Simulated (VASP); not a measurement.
# LaPb3 under strain, part 3 of 4

How does the pressure of LaPb3 answer to a change of volume? The bands are shown for each cell. All runs use r2SCAN. Left out of this account: 1 further run (fields: a reference on another mesh). The start is a cell from a database of measured crystal structures.

VASP 6.6.1; r2SCAN; plane waves and PAW (La, Pb_d).

Still holding for the runs below: This run has no spin polarisation. Its electron count is odd, so without a moment it is a metal by construction. The k-mesh is coarse for a metal. Spin-orbit coupling is off here; with elements this heavy it splits and shifts levels by tenths of an eV or more.

So far, pressure (GPa): step 2 (bands, cell as listed) 1.41; step 3 (cell volume +4.0 %) -0.707; step 4 (cell volume +8.0 %) -2.40.

### Step 5. Bands, sheared, principal strains -1.9, +0.3, +1.6 %

The cell is sheared at fixed volume, which lowers its symmetry.

Input file INCAR:

```
SYSTEM = LaPb3
PREC = Accurate
ENCUT = 400
EDIFF = 1E-06
NELM = 100
ISMEAR = -1
SIGMA = 0.05
LREAL = .FALSE.
ALGO = Normal
METAGGA = R2SCAN
LASPH = .TRUE.
NBANDS = 40
LORBIT = 11
LWAVE = .FALSE.
LCHARG = .FALSE.
KPAR = 4
```

Input file POSCAR:

```
LaPb3
1.0
    4.9822270000      0.0061260000      0.0014180000
    0.0061260000      4.8857410000     -0.0511290000
    0.0014180000     -0.0511290000      4.8515140000
La Pb
1 3
Direct
    0.0000000000      0.0000000000      0.0000000000
    0.0000000000      0.5000000000      0.5000000000
    0.5000000000      0.0000000000      0.5000000000
    0.5000000000      0.5000000000      0.0000000000
```

Input file KPOINTS:

```
Automatic mesh
0
Gamma
6 6 6
0 0 0
```

Input file KPOINTS_OPT:

```
Line mode
16
Line-mode
Reciprocal
 -0.50000000   0.00000000   0.00000000 X
  0.00000000   0.00000000   0.00000000 GAMMA

  0.00000000   0.00000000   0.00000000 GAMMA
  0.00000000   0.00000000  -0.50000000 Y

 -0.50000000   0.00000000  -0.50000000 L
  0.00000000   0.00000000   0.00000000 GAMMA

  0.00000000   0.00000000   0.00000000 GAMMA
  0.00000000  -0.50000000   0.50000000 Z

 -0.50000000  -0.50000000   0.50000000 N
  0.00000000   0.00000000   0.00000000 GAMMA

  0.00000000   0.00000000   0.00000000 GAMMA
  0.00000000  -0.50000000   0.00000000 M

 -0.50000000  -0.50000000   0.00000000 R
  0.00000000   0.00000000   0.00000000 GAMMA
```

PAW data sets: La and Pb_d (PBE family, release 64).

Command:

```sh
> mpirun -np 4 vasp_std
```

Log:

```text
[... set-up lines as in an earlier step ...]
 entering main loop
       N       E                     dE             d eps       ncg     rms          rms(c)
DAV:   1     0.418602869205E+03    0.41860E+03   -0.19648E+04  9192   0.157E+03
DAV:   2    -0.127878292292E+03   -0.54648E+03   -0.51550E+03  9032   0.383E+02
DAV:   3    -0.209632060602E+03   -0.81754E+02   -0.79805E+02 11360   0.190E+02
DAV:   4    -0.214310373383E+03   -0.46783E+01   -0.46440E+01 14728   0.503E+01
DAV:   5    -0.214537442692E+03   -0.22707E+00   -0.22683E+00 15456   0.886E+00    0.394E+00
DAV:   6    -0.200736752851E+03    0.13801E+02   -0.64826E+00 13512   0.303E+01    0.202E+00
DAV:   7    -0.200762816007E+03   -0.26063E-01   -0.37137E-01 14952   0.529E+00    0.145E+00
DAV:   8    -0.200788529608E+03   -0.25714E-01   -0.25829E-01 14640   0.602E+00    0.471E-01
DAV:   9    -0.200782448225E+03    0.60814E-02   -0.45924E-02 14568   0.254E+00    0.265E-01
DAV:  10    -0.200780135957E+03    0.23123E-02   -0.77360E-03 14472   0.815E-01    0.142E-01
DAV:  11    -0.200779665340E+03    0.47062E-03   -0.30871E-03 15608   0.687E-01    0.581E-02
DAV:  12    -0.200779850688E+03   -0.18535E-03   -0.61229E-04 13624   0.187E-01    0.160E-02
DAV:  13    -0.200779872898E+03   -0.22210E-04   -0.11738E-04 16128   0.630E-02    0.103E-02
DAV:  14    -0.200779877776E+03   -0.48781E-05   -0.37392E-05 14624   0.307E-02    0.316E-03
DAV:  15    -0.200779877357E+03    0.41916E-06   -0.75678E-06 14000   0.270E-02
   1 F= -.20077988E+03 E0= -.20077112E+03  d E =-.175183E-01
 Start KPOINTS_OPT (optional k-point list driver)
k-point batch [1-112\112]
       N       E                     dE             ncg
DAV:   1     0.342498050325E+05   -0.33697E+05     9304
DAV:   2    -0.270694716249E+05   -0.61319E+05     9040
DAV:   3    -0.362615719404E+05   -0.91921E+04    10912
DAV:   4    -0.367515141922E+05   -0.48994E+03    13960
DAV:   5    -0.367806798931E+05   -0.29166E+02    15592
DAV:   6    -0.367816574608E+05   -0.97757E+00    14136
DAV:   7    -0.367817142750E+05   -0.56814E-01    15152
DAV:   8    -0.367817173698E+05   -0.30948E-02    14432
DAV:   9    -0.367817175077E+05   -0.13793E-03    13984
DAV:  10    -0.367817175130E+05   -0.53616E-05     8456
DAV:  11    -0.367817175142E+05   -0.11993E-05     6528
DAV:  12    -0.367817175149E+05   -0.70166E-06     6624
```

Run time: 2.5 min. Hardware: 4 MPI ranks of Intel Xeon 6975P-C (Granite Rapids), shared host; peak memory 2.3 GiB.

OUTCAR, selected parts (step 5):

```text
   k-points           NKPTS =    112   k-points in BZ     NKDIM =    112   number of bands    NBANDS=     40

   ENCUT  =  400.0 eV  29.40 Ry    5.42 a.u.   8.12  7.97  7.91*2*pi/ulx,y,z

   NELECT =      53.0000    total number of electrons

 E-fermi :   8.3821

 k-point     1 :       0.0000    0.0000    0.0000
  band No.  band energies     occupation
    ...
     21       1.0827      2.00000
     22       1.3186      2.00000
     23       5.6346      2.00000
     24       5.7286      2.00000
     25       5.8909      2.00000
     26       9.1762      0.00000
     27       9.2266      0.00000
     28       9.2896      0.00000
     29      10.0061      0.00000
     30      10.1373      0.00000
    ...

  Total        0.6800235      1.1747178      1.3392840     -0.0546881      0.5260185     -0.0114368
  in kB        9.2268165     15.9390152     18.1719118     -0.7420292      7.1372177     -0.1551793
  external PRESSURE =      14.4459145 kB  Pullay stress =       0.0000000 kB

 POSITION                                       TOTAL-FORCE (eV/Angst)
 -----------------------------------------------------------------------------------
      0.00000      0.00000      0.00000        -0.000000      0.000000      0.000000
      0.00377      2.41731      2.40019         0.000000     -0.000000      0.000000
      2.49182     -0.02250      2.42647        -0.000000     -0.000000      0.000000
      2.49418      2.44593     -0.02486         0.000000      0.000000      0.000000
 -----------------------------------------------------------------------------------
    total drift:                                0.000000     -0.000000     -0.000000

  FREE ENERGIE OF THE ION-ELECTRON SYSTEM (eV)
  ---------------------------------------------------
  free  energy   TOTEN  =      -200.7798773568 eV

  energy  without entropy=     -200.7623590559  energy(sigma->0) =     -200.77111821

[... 1 part as in an earlier step ...]

[... 14 further parts left out ...]
```

The path and its labels are those of the sheared lattice, so a letter need not mean the same point as in the unstrained cell.

This step gave:

* irreducible k-points: 112
* symmetry operations: 2
* free energy (TOTEN): -200.7799 eV
* energy at zero smearing: -200.7711 eV
* Fermi energy: 8.382 eV
* pressure: 1.445 GPa

Electronic bands along the path, in eV, zero at the Fermi level; # counts the bands kept:

```
          point     #4     #5     #6     #7     #8    #9   #10   #11
              X  -2.63  -2.49  -1.75  -0.23   0.00  0.06  0.93  1.91
0.47 of the way  -2.61  -2.46  -1.67  -0.97   0.10  0.19  1.81  2.00
              Γ  -2.75  -2.65  -2.49   0.79   0.84  0.91  1.62  1.76
0.53 of the way  -2.69  -2.54  -1.54  -1.02   0.06  0.10  1.80  1.84
              Y  -2.69  -2.56  -1.87  -0.11  -0.06  0.04  0.95  1.84
      jump to L  -4.18  -1.49  -1.40  -0.98   0.19  0.34  0.39  1.97
0.47 of the way  -2.76  -2.27  -2.07  -0.74  -0.05  0.49  1.34  1.78
              Γ  -2.75  -2.65  -2.49   0.79   0.84  0.91  1.62  1.76
0.47 of the way  -2.85  -2.50  -1.85  -0.56  -0.30  0.40  1.59  1.85
              Z  -4.21  -1.57  -1.45  -1.26   0.10  0.22  0.31  1.97
      jump to N  -4.58  -2.96  -2.91  -2.75   1.83  1.85  1.89  2.00
0.47 of the way  -3.94  -2.14  -2.01  -0.95   0.22  0.41  1.55  1.93
              Γ  -2.75  -2.65  -2.49   0.79   0.84  0.91  1.62  1.76
0.53 of the way  -2.69  -2.49  -1.57  -1.01   0.07  0.13  1.83  1.88
              M  -2.70  -2.52  -1.84  -0.12  -0.07  0.07  0.95  1.86
      jump to R  -4.17  -1.45  -1.37  -0.90   0.23  0.37  0.42  1.94
0.47 of the way  -2.75  -2.22  -2.06  -0.71  -0.08  0.48  1.39  1.79
              Γ  -2.75  -2.65  -2.49   0.79   0.84  0.91  1.62  1.76
```

Of the projections kept (La, Pb), the largest for each band there; the rest of the weight can lie on other orbitals:

```
point       #4       #5       #6       #7       #8       #9      #10      #11
    X  Pb 0.76  Pb 0.74  Pb 0.52  Pb 0.84  Pb 0.71  Pb 0.69  Pb 0.66  La 0.93
    Γ  Pb 0.90  Pb 0.91  Pb 0.90  La 0.59  La 0.61  La 0.64  La 0.74  La 0.83
    Y  Pb 0.74  Pb 0.73  Pb 0.54  Pb 0.87  Pb 0.73  Pb 0.72  Pb 0.70  La 0.93
    L  Pb 0.79  Pb 0.58  Pb 0.62  Pb 0.96  Pb 0.80  Pb 0.68  Pb 0.69  La 0.99
    Γ  Pb 0.90  Pb 0.91  Pb 0.90  La 0.59  La 0.61  La 0.64  La 0.74  La 0.83
    Z  Pb 0.80  Pb 0.59  Pb 0.58  Pb 0.99  Pb 0.81  Pb 0.71  Pb 0.68  La 0.99
```

 The pressure is 1.44 GPa, and the symmetry operations fall from 48 to 2.

### Step 6. Bands, volume times 0.96

The cell is compressed evenly, with fractional positions held.

INCAR is that of step 5.

Input file POSCAR:

```
LaPb3
1.0
    4.8396945747      0.0000000000      0.0000000000
    0.0000000000      4.8396945747      0.0000000000
    0.0000000000      0.0000000000      4.8396945747
La Pb
1 3
Direct
    0.0000000000      0.0000000000      0.0000000000
    0.0000000000      0.5000000000      0.5000000000
    0.5000000000      0.0000000000      0.5000000000
    0.5000000000      0.5000000000      0.0000000000
```

KPOINTS is that of step 5.

Input file KPOINTS_OPT:

```
Line mode
16
Line-mode
Reciprocal
  0.00000000   0.00000000   0.00000000 GAMMA
  0.00000000   0.50000000   0.00000000 X

  0.00000000   0.50000000   0.00000000 X
  0.50000000   0.50000000   0.00000000 M

  0.50000000   0.50000000   0.00000000 M
  0.00000000   0.00000000   0.00000000 GAMMA

  0.00000000   0.00000000   0.00000000 GAMMA
  0.50000000   0.50000000   0.50000000 R

  0.50000000   0.50000000   0.50000000 R
  0.00000000   0.50000000   0.00000000 X

  0.50000000   0.50000000   0.00000000 M
  0.50000000   0.50000000   0.50000000 R
```

Command:

```sh
> mpirun -np 4 vasp_std
```

Log:

```text
[... set-up lines as in an earlier step ...]
 entering main loop
       N       E                     dE             d eps       ncg     rms          rms(c)
DAV:   1     0.419661158061E+03    0.41966E+03   -0.19473E+04  1640   0.160E+03
DAV:   2    -0.127711864024E+03   -0.54737E+03   -0.51836E+03  1616   0.385E+02
DAV:   3    -0.209466097075E+03   -0.81754E+02   -0.79462E+02  1992   0.191E+02
DAV:   4    -0.214301925084E+03   -0.48358E+01   -0.47969E+01  2616   0.513E+01
DAV:   5    -0.214515064519E+03   -0.21314E+00   -0.21296E+00  2736   0.892E+00    0.417E+00
DAV:   6    -0.200666400812E+03    0.13849E+02   -0.66020E+00  2416   0.314E+01    0.204E+00
DAV:   7    -0.200694817862E+03   -0.28417E-01   -0.39753E-01  2648   0.532E+00    0.148E+00
DAV:   8    -0.200717815027E+03   -0.22997E-01   -0.25425E-01  2568   0.589E+00    0.502E-01
DAV:   9    -0.200709814548E+03    0.80005E-02   -0.41865E-02  2520   0.260E+00    0.258E-01
DAV:  10    -0.200708472585E+03    0.13420E-02   -0.19255E-02  2352   0.181E+00    0.833E-02
DAV:  11    -0.200708372213E+03    0.10037E-03   -0.30307E-03  2560   0.656E-01    0.370E-02
DAV:  12    -0.200708486800E+03   -0.11459E-03   -0.52089E-04  2552   0.134E-01    0.203E-02
DAV:  13    -0.200708498351E+03   -0.11551E-04   -0.85600E-05  2952   0.450E-02    0.133E-02
DAV:  14    -0.200708493800E+03    0.45508E-05   -0.22024E-05  2664   0.492E-02    0.488E-03
DAV:  15    -0.200708491985E+03    0.18152E-05   -0.12135E-05  2592   0.458E-02    0.210E-03
DAV:  16    -0.200708492670E+03   -0.68526E-06   -0.19135E-06  1808   0.106E-02
   1 F= -.20070849E+03 E0= -.20070045E+03  d E =-.160898E-01
 Start KPOINTS_OPT (optional k-point list driver)
k-point batch [1-20\96]
       N       E                     dE             ncg
DAV:   1     0.667182251930E+04   -0.39635E+04     1656
DAV:   2    -0.431015832441E+04   -0.10982E+05     1600
DAV:   3    -0.598097475805E+04   -0.16708E+04     2000
DAV:   4    -0.606802327526E+04   -0.87049E+02     2488
DAV:   5    -0.607321942047E+04   -0.51961E+01     2792
DAV:   6    -0.607338703291E+04   -0.16761E+00     2360
DAV:   7    -0.607340020970E+04   -0.13177E-01     2744
DAV:   8    -0.607340071316E+04   -0.50347E-03     2464
DAV:   9    -0.607340075049E+04   -0.37325E-04     2648
DAV:  10    -0.607340075234E+04   -0.18484E-05     1408
DAV:  11    -0.607340075266E+04   -0.31842E-06     1016
[...]
k-point batch [81-96\96]
       N       E                     dE             ncg
DAV:   1     0.892080685436E+04   -0.16638E+05     1320
DAV:   2     0.152530386991E+03   -0.87683E+04     1304
DAV:   3    -0.112878363417E+04   -0.12813E+04     1536
DAV:   4    -0.119458476246E+04   -0.65801E+02     2000
DAV:   5    -0.119796627197E+04   -0.33815E+01     2192
DAV:   6    -0.119808632552E+04   -0.12005E+00     2016
DAV:   7    -0.119809350239E+04   -0.71769E-02     2200
DAV:   8    -0.119809382248E+04   -0.32009E-03     1952
DAV:   9    -0.119809384119E+04   -0.18708E-04     1904
DAV:  10    -0.119809384202E+04   -0.83066E-06     1104
```

Run time: 64 s. Hardware: 4 MPI ranks; peak memory 0.95 GiB; 4.2 min of CPU time.

Parts of OUTCAR (step 6):

```text
   ENCUT  =  400.0 eV  29.40 Ry    5.42 a.u.   7.89  7.89  7.89*2*pi/ulx,y,z

   NELECT =      53.0000    total number of electrons

 E-fermi :   8.8806

 k-point     1 :       0.0000    0.0000    0.0000
  band No.  band energies     occupation
    ...
     21       1.7052      2.00000
     22       1.7052      2.00000
     23       6.1304      2.00000
     24       6.1304      2.00000
     25       6.1304      2.00000
     26       9.7320      0.00000
     27       9.7320      0.00000
     28       9.7320      0.00000
     29      10.7108      0.00000
     30      10.7108      0.00000
    ...

  Total        2.8484589      2.8484589      2.8484589      0.0000000      0.0000000     -0.0000000
  in kB       40.2593422     40.2593422     40.2593422      0.0000000      0.0000000     -0.0000000
  external PRESSURE =      40.2593422 kB  Pullay stress =       0.0000000 kB

 POSITION                                       TOTAL-FORCE (eV/Angst)
 -----------------------------------------------------------------------------------
      0.00000      0.00000      0.00000         0.000000      0.000000      0.000000
      0.00000      2.41985      2.41985         0.000000      0.000000      0.000000
      2.41985      0.00000      2.41985         0.000000      0.000000      0.000000
      2.41985      2.41985      0.00000         0.000000      0.000000      0.000000
 -----------------------------------------------------------------------------------
    total drift:                               -0.000000      0.000000      0.000000

  FREE ENERGIE OF THE ION-ELECTRON SYSTEM (eV)
  ---------------------------------------------------
  free  energy   TOTEN  =      -200.7084926698 eV

  energy  without entropy=     -200.6924028979  energy(sigma->0) =     -200.70044778

[... 4 parts as in an earlier step ...]

[... 12 further parts left out ...]
```

Numbers from this step:

```yaml
scf_cycles: 16
irreducible_k_points: 20
symmetry_operations: 48
free_energy_toten: -200.7085 eV
energy_at_zero_smearing: -200.7004 eV
fermi_energy: 8.881 eV
pressure: 4.026 GPa
```

The electronic bands at the labelled points (eV, zero at the Fermi level; # counts the bands kept):

```
          point     #4     #5     #6     #7     #8     #9   #10   #11
              Γ  -2.75  -2.75  -2.75   0.85   0.85   0.85  1.83  1.83
0.47 of the way  -2.71  -2.71  -1.85  -0.83   0.15   0.15  1.87  2.01
              X  -2.74  -2.74  -1.94  -0.04   0.01   0.01  0.96  1.90
0.47 of the way  -3.05  -2.35  -1.90  -0.90  -0.66   0.74  1.44  1.56
              M  -4.36  -1.54  -1.54  -1.09   0.15   0.38  0.38  2.08
0.47 of the way  -2.84  -2.42  -2.18  -0.82   0.01   0.47  1.37  1.82
              Γ  -2.75  -2.75  -2.75   0.85   0.85   0.85  1.83  1.83
0.47 of the way  -4.04  -1.91  -1.91  -0.19  -0.19  -0.10  1.50  2.01
              R  -4.83  -2.95  -2.95  -2.95   1.95   1.95  1.95  2.11
0.53 of the way  -3.34  -2.92  -2.63  -1.06  -0.02   1.38  1.39  1.95
              X  -2.74  -2.74  -1.94  -0.04   0.01   0.01  0.96  1.90
      jump to M  -4.36  -1.54  -1.54  -1.09   0.15   0.38  0.38  2.08
0.53 of the way  -3.66  -3.66  -2.49  -2.49   1.58   1.58  1.98  2.09
              R  -4.83  -2.95  -2.95  -2.95   1.95   1.95  1.95  2.11
```

Of the projections kept (La, Pb), the largest for each band there; the rest of the weight can lie on other orbitals:

```
point       #4       #5       #6       #7       #8       #9      #10      #11
    Γ  Pb 0.90  Pb 0.90  Pb 0.90  La 0.60  La 0.60  La 0.60  La 0.72  La 0.72
    X  Pb 0.74  Pb 0.74  Pb 0.53  Pb 0.85  Pb 0.71  Pb 0.71  Pb 0.69  La 0.92
    M  Pb 0.79  Pb 0.58  Pb 0.58  Pb 1.00  Pb 0.82  Pb 0.68  Pb 0.68  La 0.99
    Γ  Pb 0.90  Pb 0.90  Pb 0.90  La 0.60  La 0.60  La 0.60  La 0.72  La 0.72
    R  Pb 0.98  Pb 0.84  Pb 0.84  Pb 0.84  La 0.96  La 0.96  La 0.96  La 1.00
    X  Pb 0.74  Pb 0.74  Pb 0.53  Pb 0.85  Pb 0.71  Pb 0.71  Pb 0.69  La 0.92
```

 The pressure is 4.03 GPa.

Between step 2 and this run (cell volume -4.0 %) the value for the pressure moves from 1.41 GPa to 4.03 GPa (+185 %).

[end of part 3 of 4]

[Lines on the potential files, build, host, timing and source positions are cut from VASP's logs without a mark.]

[Logs are printed without paths, hosts, clocks, repeated set-up lines and the standing remarks that a program may print on its own settings, such as how far it seeks lower states.]

[Hosts, paths, dates, database ids (printed as entryN), source tags and the programs' standing remarks are cut or masked in the printed files.]

[A measured line is paired with the nearest computed mode of its activity, which favours agreement.]

[In band tables of VASP the shares of atoms and orbitals are scaled to a sum of 1 inside the atoms' spheres.]
